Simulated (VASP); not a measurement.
# Hf8ClO16 (a cell with a defect) in VASP: single point with B3LYP

Aim: the single point of Hf8ClO16 (a cell with a defect) with B3LYP.

All numbers are computed with VASP 6.6.1; they aren't measurements. Logs are shortened: lines on timing, memory, paths and dates and some standing lists are left out, and cuts for length are marked.

### Step 1. The cell of the first run

The cell holds a defect, 25 atoms: a = 7.471 Å, b = 6.784 Å, c = 7.336 Å, α = 63.75°, β = 65.72°, γ = 61.72°.

### Step 2. Single point, B3LYP

File POSCAR:

```
Hf8ClO16
1.0
   -0.8929106187      5.2124939765      5.2775973300
    4.2687115496      0.0000000000      5.2725637241
    5.1616221682      5.2124939765     -0.0050336059
Hf O Cl
8 16 1
Direct
    0.4535200419      0.2962589589     -0.0289043702
    0.9496647000      0.7421898547      0.5338349927
   -0.0236221829      0.7864502105      0.9820707972
    0.5260274002      0.2688401955      0.4314513190
    0.0689926383      0.1994883885      0.5205760817
    0.5483910592      0.7579641164      0.9661104092
    0.5443642346      0.7182387430      0.5105591417
    0.9922725837      0.2475268481      0.0522401712
    0.1184397314      0.8390413716      0.6280677292
    0.6347039362      0.3445068181      0.0983841611
    0.1202317366      0.4231955491      0.1253266561
    0.6252559440      0.9222191087      0.6327354771
    0.4024300852      0.6654516039      0.8398825055
    0.8923135924      0.1437566659      0.3736990821
    0.3880702106      0.0825915243      0.3669213572
    0.8860224968      0.5897568632      0.8740018753
    0.3147679920      0.0922872460     -0.0250964316
    0.8222582831      0.4896011028      0.5831215802
    0.0275102226      0.0964552069      0.8446323402
    0.5860101412      0.6096424857      0.2735477465
    0.2034993883      0.4027017144      0.5397588324
    0.6903951701      0.9869971625      0.9354034576
    0.4964686619      0.3874097144      0.6570149120
    0.8124904662      0.8450441964      0.2740005182
    0.2034584663      0.7452523505      0.1970866585
```

File INCAR.step1:

```
  PREC = Accurate
  ENCUT = 520
  EDIFF = 1E-5
  ISMEAR = -1
  SIGMA = 0.01
  LREAL = F
  LASPH = T
  NELM = 120
  ALGO = Normal
  ISIF = 2
  LWAVE = T
  LCHARG = F
  GGA = PE
  NELECT = 184.0
  NBANDS = 110
  GGA_COMPAT = F
```

File INCAR.step2:

```
  PREC = Accurate
  ENCUT = 520
  EDIFF = 1E-6
  ISMEAR = -1
  SIGMA = 0.01
  LREAL = F
  LASPH = T
  NELM = 120
  ALGO = Normal
  ISIF = 2
  LWAVE = F
  LCHARG = F
  GGA = B3
  LHFCALC = T
  AEXX = 0.2
  AGGAX = 0.72
  AGGAC = 0.81
  ALDAC = 0.19
  PRECFOCK = Fast
  ISTART = 1
  NELECT = 184.0
  NBANDS = 110
  GGA_COMPAT = F
```

File KPOINTS:

```
Automatic mesh
0
Gamma
  1 1 1
  0.25 0.25 0.25
```

Potentials or basis: VASP PAW PBE potentials, release 64 (Hf_pv, O, Cl).

The run is started by

```bash
$ cat potpaw_PBE.64/Hf_pv/POTCAR potpaw_PBE.64/O/POTCAR potpaw_PBE.64/Cl/POTCAR > POTCAR
$ cp INCAR.step1 INCAR
$ mpirun -np 1 vasp_std > vasp.out
$ cp INCAR.step2 INCAR
$ mpirun -np 1 vasp_std > vasp.out
```

OUTCAR:

```text
PREC = Accurate
   ENCUT = 520
   EDIFF = 1E-6
   ISMEAR = -1
   LREAL = F
   LASPH = T
   NELM = 120
   ISIF = 2
   GGA = B3
   LHFCALC = T
   AEXX = 0.2
   PRECFOCK = Fast
   ISTART = 1
   NELECT = 184.0

 ion  position               nearest neighbor table
   1  0.454  0.296  0.971-  23 2.03  22 2.05  17 2.07  10 2.13  13 2.15  11 2.18  15 2.56   7 3.39
                             6 3.39   8 3.40   6 3.51   3 3.54   4 3.55   3 3.80   4 3.85   5 3.85
   2  0.950  0.742  0.534-   9 2.10  12 2.10  18 2.17  16 2.17  21 2.18  24 2.22  14 2.34  25 2.42
                             7 3.18   6 3.35   5 3.39   4 3.49   3 3.52   5 3.57   8 3.71   8 3.81
   3  0.976  0.786  0.982-  22 1.99  19 2.04  24 2.09  11 2.11  16 2.26   9 2.30  25 2.61  13 2.73
                             6 3.35   5 3.36   8 3.41   8 3.45   2 3.52   1 3.54   1 3.80   2 3.85
   4  0.526  0.269  0.431-  23 2.04  21 2.06  12 2.11  10 2.13  15 2.25  20 2.25  14 2.36  25 3.21
                             7 3.42   5 3.42   8 3.44   7 3.46   2 3.49   1 3.55   6 3.57   1 3.85
   5  0.069  0.199  0.521-  18 2.04  19 2.09  15 2.09   9 2.10  21 2.13  14 2.25  11 2.57   3 3.36
                             2 3.39   4 3.42   7 3.51   8 3.56   2 3.57   7 3.83   8 3.84   1 3.85
   6  0.548  0.758  0.966-  20 2.10  13 2.11  17 2.12  12 2.14  22 2.16  16 2.16  10 2.37  25 2.45
                             3 3.35   2 3.35   1 3.39   7 3.48   8 3.51   1 3.51   4 3.57   7 3.87
   7  0.544  0.718  0.511-  18 2.03  20 2.03  15 2.13  13 2.14  23 2.15  24 2.28  12 2.33   9 2.73
                             2 3.18   1 3.39   4 3.42   4 3.46   6 3.48   5 3.51   5 3.83   6 3.87
   8  0.992  0.248  0.052-  16 2.04  14 2.05  19 2.06  17 2.06  11 2.17  10 2.34  25 2.88   1 3.40
                             3 3.41   4 3.44   3 3.45   6 3.51   5 3.56   2 3.71   2 3.81   5 3.84
   9  0.118  0.839  0.628-   2 2.10   5 2.10   3 2.30   7 2.73
  10  0.635  0.345  0.098-   1 2.13   4 2.13   8 2.34   6 2.37
  11  0.120  0.423  0.125-   3 2.11   8 2.17   1 2.18   5 2.57
  12  0.625  0.922  0.633-   2 2.10   4 2.11   6 2.14   7 2.33
  13  0.402  0.665  0.840-   6 2.11   7 2.14   1 2.15   3 2.73
  14  0.892  0.144  0.374-   8 2.05   5 2.25   2 2.34   4 2.36
  15  0.388  0.083  0.367-   5 2.09   7 2.13   4 2.25   1 2.56
  16  0.886  0.590  0.874-   8 2.04   6 2.16   2 2.17   3 2.26
  17  0.315  0.092  0.975-   8 2.06   1 2.07   6 2.12
  18  0.822  0.490  0.583-   7 2.03   5 2.04   2 2.17
  19  0.028  0.096  0.845-   3 2.04   8 2.06   5 2.09
  20  0.586  0.610  0.274-   7 2.03   6 2.10   4 2.25
  21  0.203  0.403  0.540-   4 2.06   5 2.13   2 2.18
  22  0.690  0.987  0.935-   3 1.99   1 2.05   6 2.16
  23  0.496  0.387  0.657-   1 2.03   4 2.04   7 2.15
  24  0.812  0.845  0.274-   3 2.09   2 2.22   7 2.28
  25  0.203  0.745  0.197-   2 2.42   6 2.45   3 2.61   8 2.88   4 3.21

  LATTYP: Found a base centered monoclinic cell.
 ALAT       =    10.3232492453
 B/A-ratio  =     1.0098552990
 C/A-ratio  =     0.6571515134
 COS(beta)  =    -0.6284796799

  Lattice vectors:

 A1 = (  -5.1616221683,   5.2124939765,   0.0050336059)
 A2 = (  -5.1616221682,  -5.2124939765,   0.0050336059)
 A3 = (   4.2687115496,   0.0000000000,   5.2725637241)

Analysis of symmetry for initial positions (statically):
=====================================================================
 Subroutine PRICEL returns:
 Original cell was already a primitive cell.

 Routine SETGRP: Setting up the symmetry group for a
 base centered monoclinic supercell.

 Subroutine GETGRP returns: Found  1 space group operations
 (whereof  1 operations were pure point group operations)
 out of a pool of  4 trial point group operations.

The static configuration has the point symmetry C_1 .

Analysis of symmetry for dynamics (positions and initial velocities):
=====================================================================
 Subroutine PRICEL returns:
 Original cell was already a primitive cell.

 Routine SETGRP: Setting up the symmetry group for a
 base centered monoclinic supercell.

 Subroutine GETGRP returns: Found  1 space group operations
 (whereof  1 operations were pure point group operations)
 out of a pool of  4 trial point group operations.

The dynamic configuration has the point symmetry C_1 .

 Subroutine INISYM returns: Found  1 space group operations
 (whereof  1 operations are pure point group operations),
 and found     1 'primitive' translations

[... 86 lines left out ...]

  Shift w.r.t. Gamma in fractional coordinates (k-lattice)
     0.250000000  0.250000000  0.250000000

 Subroutine IBZKPT returns following result:
 ===========================================

 Found      2 irreducible k-points:

 Following reciprocal coordinates:
            Coordinates               Weight
  0.250000  0.250000  0.250000      2.000000
  0.000000 -0.250000 -0.000000      2.000000
   k-points           NKPTS =      2   k-points in BZ     NKDIM =      4   number of bands    NBANDS=    110
   number of dos      NEDOS =    301   number of ions     NIONS =     25
   total plane-waves  NPLWV = 156800
   dimension x,y,z NGX =    56 NGY =   50 NGZ =   56
   dimension x,y,z NGXF=   112 NGYF=  100 NGZF=  112
   ions per type =               8  16   1
   NGX,Y,Z   is equivalent  to a cutoff of  12.46, 12.25, 12.69 a.u.
   NGXF,Y,Z  is equivalent  to a cutoff of  24.92, 24.51, 25.38 a.u.
 SYSTEM =  unknown system
   PREC   = accura    normal or accurate (medium, high low for compatibility)
   ISTART =      1    job   : 0-new  1-cont  2-samecut
   ICHARG =      0    charge: 1-file 2-atom 10-const
   ISPIN  =      1    spin polarized calculation?
   LNONCOLLINEAR =      F non collinear calculations
   LSORBIT =      F    spin-orbit coupling
   LASPH  =      T    aspherical Exc in radial PAW
   ENCUT  =  520.0 eV  38.22 Ry    6.18 a.u.  13.89 12.61 13.64*2*pi/ulx,y,z
   NELM   =    120;   NELMIN=  2; NELMDL=  0     # of ELM steps
   EDIFF  = 0.1E-05   stopping-criterion for ELM
   LREAL  =      F    real-space projection
   EDIFFG = 0.1E-04   stopping-criterion for IOM
   NSW    =      0    number of steps for IOM
   IBRION =     -1    ionic relax: 0-MD 1-quasi-New 2-CG
   NFREE  =      0    steps in history (QN), initial steepest desc. (CG)
   ISIF   =      2    stress and relaxation
   ISYM   =      3    0-nonsym 1-usesym 2-fastsym
   POTIM  = 0.5000    time-step for ionic-motion
   TEBEG  =    0.0;   TEEND  =   0.0 temperature during run
   PSTRESS=    0.0 pullay stress
   NELECT =     184.0000    total number of electrons
   NUPDOWN=      -1.0000    fix difference up-down
   EMIN   =  10.00;   EMAX   =-10.00  energy-range for DOS
   EFERMI =   0.00;   METHOD = LEGACY
   ISMEAR =    -1;   SIGMA  =   0.01  broadening in eV -4-tet -1-fermi 0-gaus
   EFERMI_NEDOS =   21; number of points for ismear=-14 and -15
   IALGO  =     38    algorithm
   IMIX   =      1    mixing-type and parameters
     AMIX     =   0.40;   BMIX     =  1.00
     AMIX_MAG =   1.60;   BMIX_MAG =  1.00
  volume/ion in A,a.u.               =      11.36        76.64
  Fermi-wavevector in a.u.,A,eV,Ry     =   1.416681  2.677138 27.306679  2.006984
  Thomas-Fermi vector in A             =   2.537990
   LORBIT       =      0    0 simple, 1 ext, 2 COOP (PROOUT), +10 PAW based schemes
   GGA     = B3    functional components
   LHFCALC =     T    Hartree Fock is set to
   PRECFOCK=fast      Normal, Fast or Accurate (Low or Medium for compatibility)
   ENCUT4O =  -1.0   cutoff for four orbital integrals eV
   NKREDX  =     1    reduce k-point grid by
   NKREDY  =     1    reduce k-point grid by
   NKREDZ  =     1    reduce k-point grid by
   AEXX    =    0.2000 exact exchange contribution
   HFSCREEN=    0.0000 screening length (either q_TF or 0.3 A-1)
   HFSCREENC=   0.0000 screening length for correlation (either q_TF or 0.3 A-1)
   ENCUTFOCK=  -1.0 apply spherical cutoff to Coloumb kernel
   IVDW    =     0    specifies the selected vdW correction
   LEPSILON=     F    determine dielectric tensor
   LRPA    =     F    only Hartree local field effects (RPA)
 non-spin polarized calculation
  energy-cutoff  :      520.00
  volume of cell :      283.94
 maximum number of plane-waves:      7636
 NGX is ok and might be reduce to    56
  NGX = 30; NGY = 28; NGZ = 30

 number of electron     183.9999999 magnetization

 Free energy of the ion-electron system (eV)
  ---------------------------------------------------
  ext. energy  EPLUGINS =         0.00000000
  ---------------------------------------------------
  free energy    TOTEN  =      -281.53632701 eV

  energy without entropy =     -281.53632701  energy(sigma->0) =     -281.53632701

 E-fermi :   3.2889     XC(G=0):  -9.3381

 val. band max:        2.9733444814   @ k =   0.0000  -0.2500  -0.0000
 cond. band min:       8.8645689474   @ k =   0.0000  -0.2500  -0.0000
 fundamental gap:      5.8912244660
 Fermi energy:         3.2888650212

 k-point     1 :       0.2500    0.2500    0.2500
  band No.  band energies     occupation
      1     -28.5601      2.00000
      2     -28.4012      2.00000
      3     -28.3912      2.00000
      4     -28.3493      2.00000
      5     -28.2657      2.00000
      6     -28.2323      2.00000
[... 96 lines left out ...]
    103      10.3198      0.00000
    104      10.3650      0.00000

 k-point     2 :       0.0000   -0.2500   -0.0000
  band No.  band energies     occupation
      1     -28.5461      2.00000
      2     -28.4058      2.00000
      3     -28.3952      2.00000
      4     -28.3468      2.00000
      5     -28.2693      2.00000
      6     -28.2339      2.00000
[... 96 lines left out ...]
    103      10.3503      0.00000
    104      10.4086      0.00000
 [bands above 104 left out]

------------------------ aborting loop because EDIFF is reached ----------------------------------------

  FORCE on cell =-STRESS in cart. coord.  units (eV):
  Direction    XX          YY          ZZ          XY          YZ          ZX
  --------------------------------------------------------------------------------------
  -------------------------------------------------------------------------------------
  Total       13.5052153     22.0374983     22.6744610     -9.7719539     -8.4281453     -0.3059157
  in kB       76.2053973    124.3502065    127.9443734    -55.1398560    -47.5571954     -1.7261795
  external PRESSURE =     109.4999924 kB  Pullay stress =       0.0000000 kB

 VOLUME and BASIS-vectors are now :
 -----------------------------------------------------------------------------
  energy-cutoff  :      520.00
  volume of cell :      283.94
      direct lattice vectors                 reciprocal lattice vectors
    -0.892910619  5.212493977  5.277597330    -0.096792351  0.095923372  0.078363895
     4.268711550  0.000000000  5.272563724     0.096977163 -0.095923372  0.111147536
     5.161622168  5.212493977 -0.005033606     0.096792351  0.095923372 -0.078363895

 POSITION                                       TOTAL-FORCE (eV/Angst)
 -----------------------------------------------------------------------------------
      5.87212      7.42580      3.95065        -0.214949     -0.141450      0.064901
      5.07568      7.73273      8.92250        -0.063898      0.067894     -0.268794
      7.55439     10.20840      9.29459         0.199341     -0.226286     -0.060833
      2.90489      4.99085      4.19147         0.210278      0.141297      0.134943
      3.47697      3.07312      1.41331         0.063146      0.154626     -0.034544
      7.73256      7.89433      6.88574         0.057601     -0.010078      0.203662
[... 17 lines left out ...]
      4.29606      5.66333      8.74217        -0.031708      0.178125     -0.001833
      4.01688      2.08784      5.00217         0.018693     -0.010298     -0.002633
 -----------------------------------------------------------------------------------
    total drift:                               -0.001297      0.000037      0.001267

  FREE ENERGIE OF THE ION-ELECTRON SYSTEM (eV)
  ---------------------------------------------------
  free  energy   TOTEN  =      -281.5363270087 eV

  energy  without entropy=     -281.5363270087  energy(sigma->0) =     -281.53632701
```

Run time: 28 min. Hardware: 1 thread of Intel Xeon Platinum 8488C (Sapphire Rapids), shared host; peak memory 0.5 GiB.

What came out:

* Free energy: -281.5363 eV
* Largest force: 0.326 eV/Å

Forces on the atoms (eV/Å):
```
Hf  -0.215 -0.141  0.065
Hf  -0.064  0.068 -0.269
Hf   0.199 -0.226 -0.061
Hf   0.210  0.141  0.135
Hf   0.063  0.155 -0.035
Hf   0.058 -0.010  0.204
Hf  -0.307  0.072 -0.084
Hf  -0.179 -0.070  0.015
O    0.071 -0.167  0.068
O    0.093  0.009 -0.118
O   -0.039 -0.098  0.013
O   -0.146 -0.027 -0.004
O   -0.110  0.169  0.079
O   -0.059 -0.100  0.093
O    0.101  0.015 -0.059
O    0.114  0.034 -0.010
O    0.098  0.058  0.066
O    0.021 -0.008  0.140
O    0.126 -0.004 -0.005
O    0.255 -0.149  0.021
O   -0.161 -0.105 -0.108
O   -0.102  0.087 -0.159
O   -0.013  0.129  0.020
O   -0.032  0.178 -0.002
Cl   0.019 -0.010 -0.003
```

Caveat: the k points lie up to 1.11 Å⁻¹ apart; the cell carries a net charge on a neutralising background, which shifts energy and pressure; the cell is charged against a uniform background, so pressure and absolute levels hang on convention; the PAW data sets were made with another functional, which shifts forces and pressure a little; spin-orbit coupling is left out, which moves the levels of the heavy elements.
